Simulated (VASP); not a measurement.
# CdPd (P4/mmm) in VASP: single point with r2SCAN

Aim: the single point of CdPd with r2SCAN.

Everything below comes from runs of VASP 6.6.1. Logs are shortened: lines on timing, memory, paths and dates and some standing lists are left out, and cuts for length are marked.

## (1) The cell of the first run

Symmetry: P4/mmm, No. 123, tetragonal system. The conventional cell has a = 3.028 Å, b = 3.028 Å, c = 3.631 Å, α = 90.00°, β = 90.00°, γ = 90.00°. Cd (site symmetry 4/mmm) has 8 Pd at 2.81 Å and 6 Cd at 3.03 to 3.63 Å within 3.7 Å. Pd (site symmetry 4/mmm) has 8 Cd at 2.81 Å and 6 Pd at 3.03 to 3.63 Å within 3.7 Å.

## (2) Single point, r2SCAN

File POSCAR:

```
CdPd
1.0
    3.0276000000      0.0000000000      0.0000000000
    0.0000000000      3.0276000000      0.0000000000
    0.0000000000      0.0000000000      3.6310000000
Cd Pd
1 1
Direct
    0.0000000000      0.0000000000      0.0000000000
    0.5000000000      0.5000000000      0.5000000000
```

File INCAR.step1:

```
SYSTEM = CdPd
ALGO     = Normal         ! electronic algorithm
EDIFF    = 1E-4           ! SCF threshold, eV
ENCUT    = 520            ! plane-wave cutoff, eV
GGA      = PE             ! functional
ISMEAR   = 0              ! smearing method
LASPH    = .True.         ! aspherical terms in the spheres
LCHARG   = .False.        ! write CHGCAR
LREAL    = .False.        ! projectors in reciprocal space
LWAVE    = .True.         ! write WAVECAR
NBANDS   = 18             ! bands
NELM     = 100            ! most SCF steps
PREC     = Accurate       ! precision mode
SIGMA    = 0.15           ! smearing width, eV
```

File INCAR.step2:

```
SYSTEM = CdPd
ALGO     = Normal         ! electronic algorithm
EDIFF    = 1E-7           ! SCF threshold, eV
ENCUT    = 520            ! plane-wave cutoff, eV
ISIF     = 2              ! what is computed and relaxed
ISMEAR   = 0              ! smearing method
ISTART   = 1            
LASPH    = .True.         ! aspherical terms in the spheres
LCHARG   = .False.        ! write CHGCAR
LMIXTAU  = .True.       
LREAL    = .False.        ! projectors in reciprocal space
LWAVE    = .False.        ! write WAVECAR
METAGGA  = R2SCAN         ! meta-GGA
NBANDS   = 18             ! bands
NELM     = 100            ! most SCF steps
PREC     = Accurate       ! precision mode
SIGMA    = 0.15           ! smearing width, eV
```

File KPOINTS:

```
k-points
0
Gamma
  16 16 14
  0 0 0
```

Potentials or basis: VASP PAW PBE potentials, release 64 (Cd, Pd).

On the command line:

```bash
> cat potpaw_PBE.64/Cd/POTCAR potpaw_PBE.64/Pd/POTCAR > POTCAR
> cp INCAR.step1 INCAR
> mpirun -np 1 vasp_std > vasp.out
> cp INCAR.step2 INCAR
> mpirun -np 1 vasp_std > vasp.out
```

OUTCAR:

```text
SYSTEM = CdPd
   EDIFF = 1E-7
   ENCUT = 520
   ISIF = 2
   ISMEAR = 0
   ISTART = 1
   LASPH = .True.
   LREAL = .False.
   METAGGA = R2SCAN
   NELM = 100
   PREC = Accurate

 ion  position               nearest neighbor table
   1  0.000  0.000  0.000-   2 2.81   2 2.81   2 2.81   2 2.81   2 2.81   2 2.81   2 2.81   2 2.81

   2  0.500  0.500  0.500-   1 2.81   1 2.81   1 2.81   1 2.81   1 2.81   1 2.81   1 2.81   1 2.81

  LATTYP: Found a simple tetragonal cell.
 ALAT       =     3.0276000000
 C/A-ratio  =     1.1992997754

  Lattice vectors:

 A1 = (   3.0276000000,   0.0000000000,   0.0000000000)
 A2 = (   0.0000000000,   3.0276000000,   0.0000000000)
 A3 = (   0.0000000000,   0.0000000000,   3.6310000000)

Analysis of symmetry for initial positions (statically):
=====================================================================
 Subroutine PRICEL returns:
 Original cell was already a primitive cell.

 Routine SETGRP: Setting up the symmetry group for a
 simple tetragonal supercell.

 Subroutine GETGRP returns: Found 16 space group operations
 (whereof 16 operations were pure point group operations)
 out of a pool of 16 trial point group operations.

The static configuration has the point symmetry D_4h.

Analysis of symmetry for dynamics (positions and initial velocities):
=====================================================================
 Subroutine PRICEL returns:
 Original cell was already a primitive cell.

 Routine SETGRP: Setting up the symmetry group for a
 simple tetragonal supercell.

 Subroutine GETGRP returns: Found 16 space group operations
 (whereof 16 operations were pure point group operations)
 out of a pool of 16 trial point group operations.

The dynamic configuration has the point symmetry D_4h.

 Subroutine INISYM returns: Found 16 space group operations
 (whereof 16 operations are pure point group operations),
 and found     1 'primitive' translations

----------------------------------------------------------------------------------------

                                     Primitive cell

  volume of cell :      33.2831

  direct lattice vectors                    reciprocal lattice vectors
     3.027600000  0.000000000  0.000000000     0.330294623  0.000000000  0.000000000
     0.000000000  3.027600000  0.000000000     0.000000000  0.330294623  0.000000000
     0.000000000  0.000000000  3.631000000     0.000000000  0.000000000  0.275406224
[... 82 lines left out ...]
   ENCUT  =  520.0 eV  38.22 Ry    6.18 a.u.   5.63  5.63  6.75*2*pi/ulx,y,z
   NELM   =    100;   NELMIN=  2; NELMDL=  0     # of ELM steps
   EDIFF  = 0.1E-06   stopping-criterion for ELM
   LREAL  =      F    real-space projection
   EDIFFG = 0.1E-05   stopping-criterion for IOM
   NSW    =      0    number of steps for IOM
   IBRION =     -1    ionic relax: 0-MD 1-quasi-New 2-CG
   NFREE  =      0    steps in history (QN), initial steepest desc. (CG)
   ISIF   =      2    stress and relaxation
   ISYM   =      2    0-nonsym 1-usesym 2-fastsym
   POTIM  = 0.5000    time-step for ionic-motion
   TEBEG  =    0.0;   TEEND  =   0.0 temperature during run
   PSTRESS=    0.0 pullay stress
   NELECT =      22.0000    total number of electrons
   NUPDOWN=      -1.0000    fix difference up-down
   EMIN   =  10.00;   EMAX   =-10.00  energy-range for DOS
   EFERMI =   0.00;   METHOD = LEGACY
   ISMEAR =     0;   SIGMA  =   0.15  broadening in eV -4-tet -1-fermi 0-gaus
   EFERMI_NEDOS =   21; number of points for ismear=-14 and -15
   IALGO  =     38    algorithm
   IMIX   =      4    mixing-type and parameters
     AMIX     =   0.40;   BMIX     =  1.00
     AMIX_MAG =   1.60;   BMIX_MAG =  1.00
  volume/ion in A,a.u.               =      16.64       112.30
  Fermi-wavevector in a.u.,A,eV,Ry     =   1.426072  2.694884 27.669896  2.033680
  Thomas-Fermi vector in A             =   2.546388
   LORBIT       =      0    0 simple, 1 ext, 2 COOP (PROOUT), +10 PAW based schemes
   METAGGA = R2SCAN    functional components
   LHFCALC =     F    Hartree Fock is set to
   AEXX    =    0.0000 exact exchange contribution
   IVDW    =     0    specifies the selected vdW correction
   LEPSILON=     F    determine dielectric tensor
   LRPA    =     F    only Hartree local field effects (RPA)
 non-spin polarized calculation
 Gauss-broadening in eV      SIGMA  =   0.15
  energy-cutoff  :      520.00
  volume of cell :       33.28
 maximum number of plane-waves:       914
 NGX is ok and might be reduce to    24
   NGX = 11   NGY = 11   NGZ = 13

 number of electron      21.9999995 magnetization

 Free energy of the ion-electron system (eV)
  ---------------------------------------------------
  ext. energy  EPLUGINS =         0.00000000
  ---------------------------------------------------
  free energy    TOTEN  =       -43.93253076 eV

  energy without entropy =      -43.92680349  energy(sigma->0) =      -43.92966712

 E-fermi :   6.4105     XC(G=0): -13.3390

 val. band max:        6.4057385624   @ k =   0.5000   0.5000   0.0000
 cond. band min:       6.4301658443   @ k =   0.1875   0.1250   0.3571
 fundamental gap:      0.0244272818
 Fermi energy:         6.4104897480

 k-point     1 :       0.0000    0.0000    0.0000
  band No.  band energies     occupation
      1      -3.5553      2.00000
      2      -3.3605      2.00000
      3      -2.5171      2.00000
      4      -2.4776      2.00000
      5      -2.4776      2.00000
      6      -2.2396      2.00000
[... 481 lines left out ...]
      5      -2.4453      2.00000
      6       1.6725      2.00000
[... 10 lines left out ...]
     17      18.3734      0.00000
     18      19.6377      0.00000

 [... further k-points ...]

------------------------ aborting loop because EDIFF is reached ----------------------------------------

  FORCE on cell =-STRESS in cart. coord.  units (eV):
  Direction    XX          YY          ZZ          XY          YZ          ZX
  --------------------------------------------------------------------------------------
  -------------------------------------------------------------------------------------
  Total        0.6549396      0.6549396      0.7810089      0.0000000      0.0000000      0.0000000
  in kB       31.5274330     31.5274330     37.5961473      0.0000000      0.0000000      0.0000000
  external PRESSURE =      33.5503378 kB  Pullay stress =       0.0000000 kB

 VOLUME and BASIS-vectors are now :
 -----------------------------------------------------------------------------
  energy-cutoff  :      520.00
  volume of cell :       33.28
      direct lattice vectors                 reciprocal lattice vectors
     3.027600000  0.000000000  0.000000000     0.330294623  0.000000000  0.000000000
     0.000000000  3.027600000  0.000000000     0.000000000  0.330294623  0.000000000
     0.000000000  0.000000000  3.631000000     0.000000000  0.000000000  0.275406224

 POSITION                                       TOTAL-FORCE (eV/Angst)
 -----------------------------------------------------------------------------------
      0.00000      0.00000      0.00000         0.000000      0.000000      0.000000
      1.51380      1.51380      1.81550         0.000000      0.000000      0.000000
 -----------------------------------------------------------------------------------
    total drift:                                0.000000      0.000000     -0.000000

  FREE ENERGIE OF THE ION-ELECTRON SYSTEM (eV)
  ---------------------------------------------------
  free  energy   TOTEN  =       -43.9325307567 eV

  energy  without entropy=      -43.9268034904  energy(sigma->0) =      -43.92966712
```

Run time: 3.3 min. Hardware: 1 thread of Intel Xeon 6975P-C (Granite Rapids), shared host; peak memory 0.33 GiB.

What came out:

| Quantity | Value |
| --- | --- |
| Free energy | -43.9325 eV |
| Pressure | 3.4 GPa |
| Band gap on the k mesh | zero (bands 11 and 12 overlap by 6.04 eV) |

Caveat: the cell stands under pressure; the PAW data sets were made with another functional, which shifts forces and pressure a little.

The gap in the log of VASP goes by the Fermi energy; the results here count the filled bands.